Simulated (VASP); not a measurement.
# CsGeI3 (R3m) in VASP: a series of runs

One crystal, CsGeI3, is run at these levels: LDA; tasks: single point.

Everything below comes from runs of VASP 6.6.1. Logs are shortened: lines on timing, memory, paths and dates and some standing lists are left out, and cuts for length are marked.

### Step 1. Starting point

It takes space group R3m (No. 160, trigonal). The conventional cell has a = 8.358 Å, b = 8.358 Å, c = 10.610 Å, α = 90.00°, β = 90.00°, γ = 120.00°. Cs (site symmetry 3m) is surrounded by 12 I at 4.18 to 4.31 Å. Ge (site symmetry 3m) is surrounded by 3 I at 2.75 Å. I (site symmetry m) is surrounded by 1 Ge at 2.75 Å.

### Step 2. Single point, LDA

Input file INCAR:

```
SYSTEM = CsGeI3
ALGO = Fast
EDIFF = 1E-6
ENCUT = 520
GGA = CA
ISIF = 2
ISMEAR = 0
LASPH = .True.
LCHARG = .False.
LREAL = .False.
LWAVE = .False.
NBANDS = 30
NELM = 100
PREC = Accurate
SIGMA = 0.05
```

Input file KPOINTS:

```
k-points
0
Gamma
  6 6 6
  0 0 0
```

Input file POSCAR:

```
CsGeI3
1.0
    4.1790992358      2.4128040687      3.5366000000
   -4.1790992358      2.4128040687      3.5366000000
    0.0000000000     -4.8256081375      3.5366000000
Cs Ge I
1 1 3
Direct
    0.0100000000      0.0100000000      0.0100000000
    0.5394300000      0.5394300000      0.5394300000
    0.5069300000      0.9987400000      0.5069300000
    0.5069300000      0.5069300000      0.9987400000
    0.9987400000      0.5069300000      0.5069300000
```

Potentials or basis: VASP PAW LDA potentials, release 64 (Cs_sv, Ge_d, I).

Launch:

```
> cat potpaw_LDA.64/Cs_sv/POTCAR potpaw_LDA.64/Ge_d/POTCAR potpaw_LDA.64/I/POTCAR > POTCAR
> mpirun -np 1 vasp_std > vasp.out
```

OUTCAR:

```text
SYSTEM = CsGeI3
   EDIFF = 1E-6
   ENCUT = 520
   GGA = CA
   ISIF = 2
   ISMEAR = 0
   LASPH = .True.
   LREAL = .False.
   NELM = 100
   PREC = Accurate

 ion  position               nearest neighbor table
   1  0.010  0.010  0.010-
   2  0.539  0.539  0.539-   3 2.75   5 2.75   4 2.75
   3  0.507  0.999  0.507-   2 2.75
   4  0.507  0.507  0.999-   2 2.75
   5  0.999  0.507  0.507-   2 2.75

  LATTYP: Found a trigonal (rhomboedric) cell.
 ALAT       =     5.9828115010
 COS(alpha) =     0.0241462760

  Lattice vectors:

 A1 = (   4.1790992358,   2.4128040687,   3.5366000000)
 A2 = (  -4.1790992358,   2.4128040687,   3.5366000000)
 A3 = (   0.0000000000,  -4.8256081375,   3.5366000000)

Analysis of symmetry for initial positions (statically):
=====================================================================
 Subroutine PRICEL returns:
 Original cell was already a primitive cell.

 Routine SETGRP: Setting up the symmetry group for a
 trigonal (rhombohedral) supercell.

 Subroutine GETGRP returns: Found  6 space group operations
 (whereof  6 operations were pure point group operations)
 out of a pool of 12 trial point group operations.

The static configuration has the point symmetry C_3v.

Analysis of symmetry for dynamics (positions and initial velocities):
=====================================================================
 Subroutine PRICEL returns:
 Original cell was already a primitive cell.

 Routine SETGRP: Setting up the symmetry group for a
 trigonal (rhombohedral) supercell.

 Subroutine GETGRP returns: Found  6 space group operations
 (whereof  6 operations were pure point group operations)
 out of a pool of 12 trial point group operations.

The dynamic configuration has the point symmetry C_3v.

 Subroutine INISYM returns: Found  6 space group operations
 (whereof  6 operations are pure point group operations),
 and found     1 'primitive' translations

----------------------------------------------------------------------------------------

                                     Primitive cell

  volume of cell :     213.9646

  direct lattice vectors                    reciprocal lattice vectors
     4.179099236  2.412804069  3.536600000     0.119643007  0.069075922  0.094252484
    -4.179099236  2.412804069  3.536600000    -0.119643007  0.069075922  0.094252484
     0.000000000 -4.825608137  3.536600000     0.000000000 -0.138151845  0.094252484

  length of vectors
     5.982811501  5.982811501  5.982811501     0.167240733  0.167240733  0.167240733

  position of ions in fractional coordinates (direct lattice)
     0.010000000  0.010000000  0.010000000
     0.539430000  0.539430000  0.539430000
     0.506930000  0.998740000  0.506930000
     0.506930000  0.506930000  0.998740000
     0.998740000  0.506930000  0.506930000

  ion indices of the primitive-cell ions
   primitive index   ion index
                 1           1
                 2           2
                 3           3
                 4           4
                 5           5

----------------------------------------------------------------------------------------

 KPOINTS: k-points

Automatic generation of k-mesh.
 Grid dimensions read from file:
 generate k-points for:    6    6    6

 Generating k-lattice:

  Cartesian coordinates                     Fractional coordinates (reciprocal lattice)
     0.019940501  0.011512654  0.015708747     0.166666667  0.000000000  0.000000000
    -0.019940501  0.011512654  0.015708747     0.000000000  0.166666667  0.000000000
     0.000000000 -0.023025307  0.015708747     0.000000000  0.000000000  0.166666667

  Length of vectors
     0.027873456  0.027873456  0.027873456

  Shift w.r.t. Gamma in fractional coordinates (k-lattice)
     0.000000000  0.000000000  0.000000000

 Subroutine IBZKPT returns following result:
 ===========================================

 Found     32 irreducible k-points:

 Following reciprocal coordinates:
            Coordinates               Weight
  0.000000  0.000000  0.000000      1.000000
  0.166667  0.000000  0.000000      6.000000
  0.333333 -0.000000 -0.000000      6.000000
  0.500000  0.000000  0.000000      3.000000
  0.166667  0.166667  0.000000      6.000000
  0.333333  0.166667  0.000000     12.000000
[... 16 lines left out ...]
  0.500000  0.500000  0.166667      6.000000
 -0.333333  0.500000  0.166667     12.000000
 [... further k-points ...]
   k-points           NKPTS =     32   k-points in BZ     NKDIM =     32   number of bands    NBANDS=     30
   number of dos      NEDOS =    301   number of ions     NIONS =      5
   total plane-waves  NPLWV = 110592
   dimension x,y,z NGX =    48 NGY =   48 NGZ =   48
   dimension x,y,z NGXF=    96 NGYF=   96 NGZF=   96
   ions per type =               1   1   3
   NGX,Y,Z   is equivalent  to a cutoff of  13.34, 13.34, 13.34 a.u.
   NGXF,Y,Z  is equivalent  to a cutoff of  26.68, 26.68, 26.68 a.u.
 SYSTEM =  CsGeI3
   PREC   = accura    normal or accurate (medium, high low for compatibility)
   ISTART =      0    job   : 0-new  1-cont  2-samecut
   ICHARG =      2    charge: 1-file 2-atom 10-const
   ISPIN  =      1    spin polarized calculation?
   LNONCOLLINEAR =      F non collinear calculations
   LSORBIT =      F    spin-orbit coupling
   LASPH  =      T    aspherical Exc in radial PAW
   ENCUT  =  520.0 eV  38.22 Ry    6.18 a.u.  11.12 11.12 11.12*2*pi/ulx,y,z
   NELM   =    100;   NELMIN=  2; NELMDL= -5     # of ELM steps
   EDIFF  = 0.1E-05   stopping-criterion for ELM
   LREAL  =      F    real-space projection
   EDIFFG = 0.1E-04   stopping-criterion for IOM
   NSW    =      0    number of steps for IOM
   IBRION =     -1    ionic relax: 0-MD 1-quasi-New 2-CG
   NFREE  =      0    steps in history (QN), initial steepest desc. (CG)
   ISIF   =      2    stress and relaxation
   ISYM   =      2    0-nonsym 1-usesym 2-fastsym
   POTIM  = 0.5000    time-step for ionic-motion
   TEBEG  =    0.0;   TEEND  =   0.0 temperature during run
   PSTRESS=    0.0 pullay stress
   NELECT =      44.0000    total number of electrons
   NUPDOWN=      -1.0000    fix difference up-down
   EMIN   =  10.00;   EMAX   =-10.00  energy-range for DOS
   EFERMI =   0.00;   METHOD = LEGACY
   ISMEAR =     0;   SIGMA  =   0.05  broadening in eV -4-tet -1-fermi 0-gaus
   EFERMI_NEDOS =   21; number of points for ismear=-14 and -15
   IALGO  =     68    algorithm
   IMIX   =      4    mixing-type and parameters
     AMIX     =   0.40;   BMIX     =  1.00
     AMIX_MAG =   1.60;   BMIX_MAG =  1.00
  volume/ion in A,a.u.               =      42.79       288.78
  Fermi-wavevector in a.u.,A,eV,Ry     =   0.966299  1.826041 12.704232  0.933735
  Thomas-Fermi vector in A             =   2.096089
   LORBIT       =      0    0 simple, 1 ext, 2 COOP (PROOUT), +10 PAW based schemes
   GGA     = CA    functional components
   LHFCALC =     F    Hartree Fock is set to
   AEXX    =    0.0000 exact exchange contribution
   IVDW    =     0    specifies the selected vdW correction
   LEPSILON=     F    determine dielectric tensor
   LRPA    =     F    only Hartree local field effects (RPA)
 non-spin polarized calculation
 RMM-DIIS sequential band-by-band and
 Gauss-broadening in eV      SIGMA  =   0.05
  energy-cutoff  :      520.00
  volume of cell :      213.96
 maximum number of plane-waves:      5794
 NGX is ok and might be reduce to    48
   NGX = 23   NGY = 23   NGZ = 23

 number of electron      43.9999989 magnetization

 Free energy of the ion-electron system (eV)
  ---------------------------------------------------
  ext. energy  EPLUGINS =         0.00000000
  ---------------------------------------------------
  free energy    TOTEN  =       -16.32292751 eV

  energy without entropy =      -16.32292751  energy(sigma->0) =      -16.32292751

 E-fermi :   2.5110     XC(G=0):  -8.2246

 val. band max:        2.2999582053   @ k =   0.5000   0.5000   0.5000
 cond. band min:       3.0710529359   @ k =   0.5000   0.5000   0.5000
 fundamental gap:      0.7710947307
 Fermi energy:         2.5109843379

 k-point     1 :       0.0000    0.0000    0.0000
  band No.  band energies     occupation
      1     -22.6358      2.00000
      2     -22.6358      2.00000
      3     -22.6211      2.00000
      4     -22.6211      2.00000
      5     -22.6152      2.00000
      6     -19.1457      2.00000
[... 22 lines left out ...]
     29       7.3877      0.00000
     30       7.4148      0.00000

 k-point     2 :       0.1667    0.0000    0.0000
  band No.  band energies     occupation
      1     -22.6358      2.00000
      2     -22.6358      2.00000
      3     -22.6211      2.00000
      4     -22.6211      2.00000
      5     -22.6152      2.00000
      6     -19.1455      2.00000
[... 22 lines left out ...]
     29       6.8536      0.00000
     30       7.3757      0.00000

 k-point     3 :       0.3333   -0.0000   -0.0000
  band No.  band energies     occupation
      1     -22.6358      2.00000
      2     -22.6357      2.00000
      3     -22.6211      2.00000
      4     -22.6211      2.00000
      5     -22.6152      2.00000
      6     -19.1450      2.00000
[... 22 lines left out ...]
     29       7.0124      0.00000
     30       7.4477      0.00000

 k-point     4 :       0.5000    0.0000    0.0000
  band No.  band energies     occupation
      1     -22.6358      2.00000
      2     -22.6356      2.00000
      3     -22.6211      2.00000
      4     -22.6211      2.00000
      5     -22.6152      2.00000
      6     -19.1448      2.00000
[... 616 lines left out ...]
     29       7.3226      0.00000
     30       7.7969      0.00000

 k-point    23 :       0.5000    0.5000    0.1667
  band No.  band energies     occupation
      1     -22.6357      2.00000
      2     -22.6356      2.00000
      3     -22.6211      2.00000
      4     -22.6211      2.00000
      5     -22.6152      2.00000
      6     -19.1438      2.00000
[... 22 lines left out ...]
     29       7.5061      0.00000
     30       7.6810      0.00000

 k-point    24 :      -0.3333    0.5000    0.1667
  band No.  band energies     occupation
      1     -22.6357      2.00000
      2     -22.6356      2.00000
      3     -22.6211      2.00000
      4     -22.6211      2.00000
      5     -22.6152      2.00000
      6     -19.1440      2.00000
[... 22 lines left out ...]
     29       7.5701      0.00000
     30       7.6881      0.00000

 [... further k-points ...]

------------------------ aborting loop because EDIFF is reached ----------------------------------------

  FORCE on cell =-STRESS in cart. coord.  units (eV):
  Direction    XX          YY          ZZ          XY          YZ          ZX
  --------------------------------------------------------------------------------------
  -------------------------------------------------------------------------------------
  Total       -1.8576729     -1.8576729     -1.9259210      0.0000000      0.0000000     -0.0000000
  in kB      -13.9103448    -13.9103448    -14.4213902      0.0000000      0.0000000     -0.0000000
  external PRESSURE =     -14.0806933 kB  Pullay stress =       0.0000000 kB

 VOLUME and BASIS-vectors are now :
 -----------------------------------------------------------------------------
  energy-cutoff  :      520.00
  volume of cell :      213.96
      direct lattice vectors                 reciprocal lattice vectors
     4.179099236  2.412804069  3.536600000     0.119643007  0.069075922  0.094252484
    -4.179099236  2.412804069  3.536600000    -0.119643007  0.069075922  0.094252484
     0.000000000 -4.825608137  3.536600000     0.000000000 -0.138151845  0.094252484

 POSITION                                       TOTAL-FORCE (eV/Angst)
 -----------------------------------------------------------------------------------
      0.00000     -0.00000      0.10610         0.000000     -0.000000      0.004873
      0.00000     -0.00000      5.72324         0.000000      0.000000     -0.054101
     -2.05532      1.18664      7.11776        -0.057147      0.032994      0.016409
      0.00000     -2.37328      7.11776         0.000000     -0.065988      0.016409
      2.05532      1.18664      7.11776         0.057147      0.032994      0.016409
 -----------------------------------------------------------------------------------
    total drift:                               -0.000000     -0.000001     -0.001540

  FREE ENERGIE OF THE ION-ELECTRON SYSTEM (eV)
  ---------------------------------------------------
  free  energy   TOTEN  =       -16.3229275100 eV

  energy  without entropy=      -16.3229275100  energy(sigma->0) =      -16.32292751
```

It took 2.8 min on 1 thread of Intel Xeon Platinum 8259CL at 2.50GHz (Skylake/Cascade Lake), shared host; peak memory 0.38 GiB.

Results:

| Property | Result |
| --- | --- |
| Free energy | -16.3229 eV |
| Pressure | -1.4 GPa |
| Largest force | 0.068 eV/Å |
| Band gap on the k mesh | 0.77 eV, direct |

Forces in eV/Å, atoms in the order of the input:
```
Cs   0.000  0.000  0.005
Ge   0.000  0.000 -0.054
I   -0.057  0.033  0.016
I    0.000 -0.066  0.016
I    0.057  0.033  0.016
```

Caveat: spin-orbit coupling is left out, which moves the levels of the heavy elements. A k mesh can miss the band edges.

### Step 3. Single point, LDA

Input file INCAR:

```
  PREC = Accurate
  ENCUT = 520
  EDIFF = 1E-6
  ISMEAR = 0
  SIGMA = 0.05
  LREAL = F
  LASPH = T
  NELM = 100
  ALGO = Fast
  ISIF = 2
  LWAVE = F
  LCHARG = F
  NBANDS = 30
```

Input file KPOINTS:

```
regular mesh
0
Gamma
  6 6 6
```

POSCAR is that of step 2.

Potentials or basis: VASP PAW LDA potentials, release 64 (Cs_sv, Ge_d, I).

Launch:

```
> cat potpaw_LDA.64/Cs_sv/POTCAR potpaw_LDA.64/Ge_d/POTCAR potpaw_LDA.64/I/POTCAR > POTCAR
> mpirun -np 1 vasp_std > vasp.out
```

Wall time 3.1 min (1 thread of Intel Xeon Platinum 8259CL at 2.50GHz (Skylake/Cascade Lake), shared host); peak memory 0.38 GiB.

The run converged. Its results:

```
Free energy            : -16.3229 eV
Pressure               : -1.4 GPa
Largest force          : 0.068 eV/Å
Band gap on the k mesh : 0.77 eV, direct
```

Forces in eV/Å, atoms in the order of the input:
```
Cs   0.000  0.000  0.005
Ge   0.000  0.000 -0.054
I   -0.057  0.033  0.016
I    0.000 -0.066  0.016
I    0.057  0.033  0.016
```

Levels at points of the mesh, in eV from the valence-band top:
| k point | band 19 | band 20 | band 21 | band 22 | band 23 | band 24 | band 25 | band 26 |
| --- | --- | --- | --- | --- | --- | --- | --- | --- |
| (0.00, 0.00, 0.00) | -1.68 | -1.53 | -1.51 | -1.51 | 2.66 | 3.38 | 3.41 | 3.41 |
| (0.50, 0.00, 0.00) | -1.96 | -1.81 | -1.67 | -1.18 | 1.58 | 4.02 | 4.42 | 4.47 |
| (0.50, 0.50, 0.00) | -2.09 | -2.00 | -1.06 | -0.57 | 1.22 | 1.47 | 4.54 | 4.76 |
| (0.50, 0.50, 0.50) | -1.04 | -1.04 | -1.04 | 0.00 | 0.77 | 1.05 | 1.05 | 3.44 |

Caveat: spin-orbit coupling is left out, which moves the levels of the heavy elements. A k mesh can miss the band edges.
